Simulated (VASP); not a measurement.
# PdS2 (Pbca) in VASP: single point with r2SCAN

Aim: the single point of PdS2 with r2SCAN.

Everything below comes from runs of VASP 6.6.1. Logs are shortened: lines on timing, memory, paths and dates and some standing lists are left out, and cuts for length are marked.

### Step 1. The cell of the first run

It takes space group Pbca (No. 61, orthorhombic). Conventional cell: a = 5.483 Å, b = 5.566 Å, c = 7.874 Å, α = 90.00°, β = 90.00°, γ = 90.00°. Pd (site symmetry -1) has 4 S at 2.33 to 2.34 Å within 3.1 Å. S (site symmetry 1) has 1 S at 2.09 Å and 2 Pd at 2.33 to 2.34 Å within 2.8 Å.

### Step 2. Single point, r2SCAN

File POSCAR:

```
PdS2
1.0
    5.4827311917      0.0000000000      0.0000000000
    0.0000000000      5.5658542126      0.0000000000
    0.0000000000      0.0000000000      7.8738481361
Pd S
4 8
Direct
    0.0000000000      0.0000000000      0.0000000000
    0.5000000000      0.0000000000      0.5000000000
    0.5000000000      0.5000000000      0.0000000000
    0.0000000000      0.5000000000      0.5000000000
    0.1049901760      0.1104036065      0.4210328144
    0.3950098240      0.8895963935      0.9210328144
    0.6049901760      0.3895963935      0.5789671856
    0.8950098240      0.6104036065      0.0789671856
    0.8950098240      0.8895963935      0.5789671856
    0.6049901760      0.1104036065      0.0789671856
    0.3950098240      0.6104036065      0.4210328144
    0.1049901760      0.3895963935      0.9210328144
```

File INCAR.step1:

```
SYSTEM = PdS2
PREC = Accurate
ENCUT = 520
ISMEAR = 0
SIGMA = 0.1
LREAL = .FALSE.
LASPH = .TRUE.
NELM = 60
NBANDS = 56
GGA = PE
ALGO = Normal
EDIFF = 1E-4
LWAVE = .TRUE.
LCHARG = .FALSE.
```

File INCAR.step2:

```
SYSTEM = PdS2
PREC = Accurate
ENCUT = 520
EDIFF = 1E-6
ISMEAR = 0
SIGMA = 0.1
LREAL = .FALSE.
LASPH = .TRUE.
NELM = 60
ALGO = Normal
ISIF = 2
LWAVE = .FALSE.
LCHARG = .FALSE.
METAGGA = R2SCAN
LMIXTAU = .TRUE.
NBANDS = 56
ISTART = 1
```

File KPOINTS:

```
regular mesh
0
G
  4 4 2
  0 0 0
```

Potentials or basis: VASP PAW PBE potentials, release 64 (Pd, S).

Started as:

```console
> cat potpaw_PBE.64/Pd/POTCAR potpaw_PBE.64/S/POTCAR > POTCAR
> cp INCAR.step1 INCAR
> mpirun -np 1 vasp_std > vasp.out
> cp INCAR.step2 INCAR
> mpirun -np 1 vasp_std > vasp.out
```

OUTCAR:

```text
SYSTEM = PdS2
   PREC = Accurate
   ENCUT = 520
   EDIFF = 1E-6
   ISMEAR = 0
   LREAL = .FALSE.
   LASPH = .TRUE.
   NELM = 60
   ISIF = 2
   METAGGA = R2SCAN
   ISTART = 1

 ion  position               nearest neighbor table
   1  0.000  0.000  0.000-   8 2.33  12 2.33  10 2.34   6 2.34
   2  0.500  0.000  0.500-   7 2.33  11 2.33   9 2.34   5 2.34
   3  0.500  0.500  0.000-   6 2.33  10 2.33   8 2.34  12 2.34
   4  0.000  0.500  0.500-   5 2.33   9 2.33   7 2.34  11 2.34
   5  0.105  0.110  0.421-   9 2.09   4 2.33   2 2.34
   6  0.395  0.890  0.921-  10 2.09   3 2.33   1 2.34
   7  0.605  0.390  0.579-  11 2.09   2 2.33   4 2.34
   8  0.895  0.610  0.079-  12 2.09   1 2.33   3 2.34
   9  0.895  0.890  0.579-   5 2.09   4 2.33   2 2.34
  10  0.605  0.110  0.079-   6 2.09   3 2.33   1 2.34
  11  0.395  0.610  0.421-   7 2.09   2 2.33   4 2.34
  12  0.105  0.390  0.921-   8 2.09   1 2.33   3 2.34

  LATTYP: Found a simple orthorhombic cell.
 ALAT       =     5.4827311917
 B/A-ratio  =     1.0151608784
 C/A-ratio  =     1.4361178509

  Lattice vectors:

 A1 = (   5.4827311917,   0.0000000000,   0.0000000000)
 A2 = (   0.0000000000,   5.5658542126,   0.0000000000)
 A3 = (   0.0000000000,   0.0000000000,   7.8738481361)

Analysis of symmetry for initial positions (statically):
=====================================================================
 Subroutine PRICEL returns:
 Original cell was already a primitive cell.

 Routine SETGRP: Setting up the symmetry group for a
 simple orthorhombic supercell.

 Subroutine GETGRP returns: Found  8 space group operations
 (whereof  2 operations were pure point group operations)
 out of a pool of  8 trial point group operations.

The static configuration has the point symmetry S_2 .
 The point group associated with its full space group is D_2h.

Analysis of symmetry for dynamics (positions and initial velocities):
=====================================================================
 Subroutine PRICEL returns:
 Original cell was already a primitive cell.

 Routine SETGRP: Setting up the symmetry group for a
 simple orthorhombic supercell.

 Subroutine GETGRP returns: Found  8 space group operations
 (whereof  2 operations were pure point group operations)
 out of a pool of  8 trial point group operations.

The dynamic configuration has the point symmetry S_2 .
 The point group associated with its full space group is D_2h.

 Subroutine INISYM returns: Found  8 space group operations
 (whereof  2 operations are pure point group operations),
 and found     1 'primitive' translations

----------------------------------------------------------------------------------------

                                     Primitive cell

  volume of cell :     240.2790

  direct lattice vectors                    reciprocal lattice vectors
     5.482731192  0.000000000  0.000000000     0.182390850  0.000000000  0.000000000
     0.000000000  5.565854213  0.000000000     0.000000000  0.179666941  0.000000000
     0.000000000  0.000000000  7.873848136     0.000000000  0.000000000  0.127002703

  length of vectors
     5.482731192  5.565854213  7.873848136     0.182390850  0.179666941  0.127002703

  position of ions in fractional coordinates (direct lattice)
     0.000000000  0.000000000  0.000000000
     0.500000000  0.000000000  0.500000000
     0.500000000  0.500000000  0.000000000
     0.000000000  0.500000000  0.500000000
     0.104990176  0.110403607  0.421032814
     0.395009824  0.889596393  0.921032814
     0.604990176  0.389596393  0.578967186
     0.895009824  0.610403607  0.078967186
     0.895009824  0.889596393  0.578967186
     0.604990176  0.110403607  0.078967186
     0.395009824  0.610403607  0.421032814
     0.104990176  0.389596393  0.921032814

  ion indices of the primitive-cell ions
   primitive index   ion index
                 1           1
                 2           2
                 3           3
                 4           4
                 5           5
                 6           6
                 7           7
                 8           8
                 9           9
                10          10
                11          11
                12          12

----------------------------------------------------------------------------------------

 KPOINTS: regular mesh

Automatic generation of k-mesh.
 Grid dimensions read from file:
 generate k-points for:    4    4    2

 Generating k-lattice:

  Cartesian coordinates                     Fractional coordinates (reciprocal lattice)
     0.045597712  0.000000000  0.000000000     0.250000000  0.000000000  0.000000000
     0.000000000  0.044916735  0.000000000     0.000000000  0.250000000  0.000000000
     0.000000000  0.000000000  0.063501352     0.000000000  0.000000000  0.500000000

  Length of vectors
     0.045597712  0.044916735  0.063501352

  Shift w.r.t. Gamma in fractional coordinates (k-lattice)
     0.000000000  0.000000000  0.000000000

 Subroutine IBZKPT returns following result:
 ===========================================

 Found     18 irreducible k-points:

 Following reciprocal coordinates:
            Coordinates               Weight
  0.000000  0.000000  0.000000      1.000000
  0.250000  0.000000  0.000000      2.000000
  0.500000  0.000000  0.000000      1.000000
  0.000000  0.250000  0.000000      2.000000
  0.250000  0.250000  0.000000      4.000000
  0.500000  0.250000  0.000000      2.000000
[... 10 lines left out ...]
  0.250000  0.500000  0.500000      2.000000
  0.500000  0.500000  0.500000      1.000000
   k-points           NKPTS =     18   k-points in BZ     NKDIM =     18   number of bands    NBANDS=     56
   number of dos      NEDOS =    301   number of ions     NIONS =     12
   total plane-waves  NPLWV = 105840
   dimension x,y,z NGX =    42 NGY =   42 NGZ =   60
   dimension x,y,z NGXF=    84 NGYF=   84 NGZF=  120
   ions per type =               4   8
   NGX,Y,Z   is equivalent  to a cutoff of  12.74, 12.54, 12.67 a.u.
   NGXF,Y,Z  is equivalent  to a cutoff of  25.47, 25.09, 25.34 a.u.
 SYSTEM =  PdS2
   PREC   = accura    normal or accurate (medium, high low for compatibility)
   ISTART =      1    job   : 0-new  1-cont  2-samecut
   ICHARG =      0    charge: 1-file 2-atom 10-const
   ISPIN  =      1    spin polarized calculation?
   LNONCOLLINEAR =      F non collinear calculations
   LSORBIT =      F    spin-orbit coupling
   LASPH  =      T    aspherical Exc in radial PAW
   ENCUT  =  520.0 eV  38.22 Ry    6.18 a.u.  10.19 10.35 14.64*2*pi/ulx,y,z
   NELM   =     60;   NELMIN=  2; NELMDL=  0     # of ELM steps
   EDIFF  = 0.1E-05   stopping-criterion for ELM
   LREAL  =      F    real-space projection
   EDIFFG = 0.1E-04   stopping-criterion for IOM
   NSW    =      0    number of steps for IOM
   IBRION =     -1    ionic relax: 0-MD 1-quasi-New 2-CG
   NFREE  =      0    steps in history (QN), initial steepest desc. (CG)
   ISIF   =      2    stress and relaxation
   ISYM   =      2    0-nonsym 1-usesym 2-fastsym
   POTIM  = 0.5000    time-step for ionic-motion
   TEBEG  =    0.0;   TEEND  =   0.0 temperature during run
   PSTRESS=    0.0 pullay stress
   NELECT =      88.0000    total number of electrons
   NUPDOWN=      -1.0000    fix difference up-down
   EMIN   =  10.00;   EMAX   =-10.00  energy-range for DOS
   EFERMI =   0.00;   METHOD = LEGACY
   ISMEAR =     0;   SIGMA  =   0.10  broadening in eV -4-tet -1-fermi 0-gaus
   EFERMI_NEDOS =   21; number of points for ismear=-14 and -15
   IALGO  =     38    algorithm
   IMIX   =      4    mixing-type and parameters
     AMIX     =   0.40;   BMIX     =  1.00
     AMIX_MAG =   1.60;   BMIX_MAG =  1.00
  volume/ion in A,a.u.               =      20.02       135.12
  Fermi-wavevector in a.u.,A,eV,Ry     =   1.171288  2.213414 18.666052  1.371916
  Thomas-Fermi vector in A             =   2.307734
   LORBIT       =      0    0 simple, 1 ext, 2 COOP (PROOUT), +10 PAW based schemes
   METAGGA = R2SCAN    functional components
   LHFCALC =     F    Hartree Fock is set to
   AEXX    =    0.0000 exact exchange contribution
   IVDW    =     0    specifies the selected vdW correction
   LEPSILON=     F    determine dielectric tensor
   LRPA    =     F    only Hartree local field effects (RPA)
 non-spin polarized calculation
 Gauss-broadening in eV      SIGMA  =   0.10
  energy-cutoff  :      520.00
  volume of cell :      240.28
 maximum number of plane-waves:      6508
 NGX is ok and might be reduce to    42
   NGX = 21   NGY = 21   NGZ = 29

 number of electron      88.0000006 magnetization

 Free energy of the ion-electron system (eV)
  ---------------------------------------------------
  ext. energy  EPLUGINS =         0.00000000
  ---------------------------------------------------
  free energy    TOTEN  =      -160.15303640 eV

  energy without entropy =     -160.15299668  energy(sigma->0) =     -160.15301654

 E-fermi :   5.7772     XC(G=0): -10.5758

 val. band max:        5.5637379746   @ k =   0.0000   0.0000   0.0000
 cond. band min:       6.0209129607   @ k =   0.5000   0.5000   0.0000
 fundamental gap:      0.4571749861
 Fermi energy:         5.7771698037

 k-point     1 :       0.0000    0.0000    0.0000
  band No.  band energies     occupation
      1     -11.5600      2.00000
      2     -11.3426      2.00000
      3     -10.6177      2.00000
      4     -10.6034      2.00000
      5      -7.1341      2.00000
      6      -6.8956      2.00000
[... 48 lines left out ...]
     55      10.7210      0.00000
     56      10.7270      0.00000

 k-point     2 :       0.2500    0.0000    0.0000
  band No.  band energies     occupation
      1     -11.3896      2.00000
      2     -11.1935      2.00000
      3     -10.6886      2.00000
      4     -10.6587      2.00000
      5      -7.2041      2.00000
      6      -7.0379      2.00000
[... 937 lines left out ...]
  band No.  band energies     occupation
      1     -10.7636      2.00000
      2     -10.7636      2.00000
      3     -10.7636      2.00000
      4     -10.7636      2.00000
      5      -7.5206      2.00000
      6      -7.5206      2.00000
[... 48 lines left out ...]
     55      10.4498      0.00000
     56      10.4498      0.00000

------------------------ aborting loop because EDIFF is reached ----------------------------------------

  FORCE on cell =-STRESS in cart. coord.  units (eV):
  Direction    XX          YY          ZZ          XY          YZ          ZX
  --------------------------------------------------------------------------------------
  -------------------------------------------------------------------------------------
  Total       -0.6178282     -0.4829023     -0.2440944      0.0000000      0.0000000      0.0000000
  in kB       -4.1196708     -3.2199863     -1.6276182      0.0000000      0.0000000      0.0000000
  external PRESSURE =      -2.9890918 kB  Pullay stress =       0.0000000 kB

 VOLUME and BASIS-vectors are now :
 -----------------------------------------------------------------------------
  energy-cutoff  :      520.00
  volume of cell :      240.28
      direct lattice vectors                 reciprocal lattice vectors
     5.482731192  0.000000000  0.000000000     0.182390850  0.000000000  0.000000000
     0.000000000  5.565854213  0.000000000     0.000000000  0.179666941  0.000000000
     0.000000000  0.000000000  7.873848136     0.000000000  0.000000000  0.127002703

 POSITION                                       TOTAL-FORCE (eV/Angst)
 -----------------------------------------------------------------------------------
      0.00000      0.00000      0.00000        -0.000000     -0.000000      0.000000
      2.74137      0.00000      3.93692        -0.000000     -0.000000      0.000000
      2.74137      2.78293      0.00000        -0.000000     -0.000000      0.000000
      0.00000      2.78293      3.93692        -0.000000     -0.000000      0.000000
      0.57563      0.61449      3.31515        -0.050129     -0.031639      0.061030
      2.16573      4.95136      7.25207         0.050129      0.031639      0.061030
      3.31700      2.16844      4.55870        -0.050129      0.031639     -0.061030
      4.90710      3.39742      0.62178         0.050129     -0.031639     -0.061030
      4.90710      4.95136      4.55870         0.050129      0.031639     -0.061030
      3.31700      0.61449      0.62178        -0.050129     -0.031639     -0.061030
      2.16573      3.39742      3.31515         0.050129     -0.031639      0.061030
      0.57563      2.16844      7.25207        -0.050129      0.031639      0.061030
 -----------------------------------------------------------------------------------
    total drift:                                0.000000      0.000000     -0.000000

  FREE ENERGIE OF THE ION-ELECTRON SYSTEM (eV)
  ---------------------------------------------------
  free  energy   TOTEN  =      -160.1530363953 eV

  energy  without entropy=     -160.1529966783  energy(sigma->0) =     -160.15301654
```

It took 13 min on 1 thread of Intel Xeon Platinum 8488C (Sapphire Rapids), shared host; peak memory 0.46 GiB.

What came out:

- Free energy: -160.1530 eV
- Pressure: -0.3 GPa
- Largest force: 0.085 eV/Å
- Band gap on the k mesh: 0.46 eV, indirect (least direct gap 1.20 eV)

Forces on the atoms (eV/Å):
```
Pd   0.000  0.000  0.000
Pd   0.000  0.000  0.000
Pd   0.000  0.000  0.000
Pd   0.000  0.000  0.000
S   -0.050 -0.032  0.061
S    0.050  0.032  0.061
S   -0.050  0.032 -0.061
S    0.050 -0.032 -0.061
S    0.050  0.032 -0.061
S   -0.050 -0.032 -0.061
S    0.050 -0.032  0.061
S   -0.050  0.032  0.061
```

Caveat: the PAW data sets were made with another functional, which shifts forces and pressure a little.
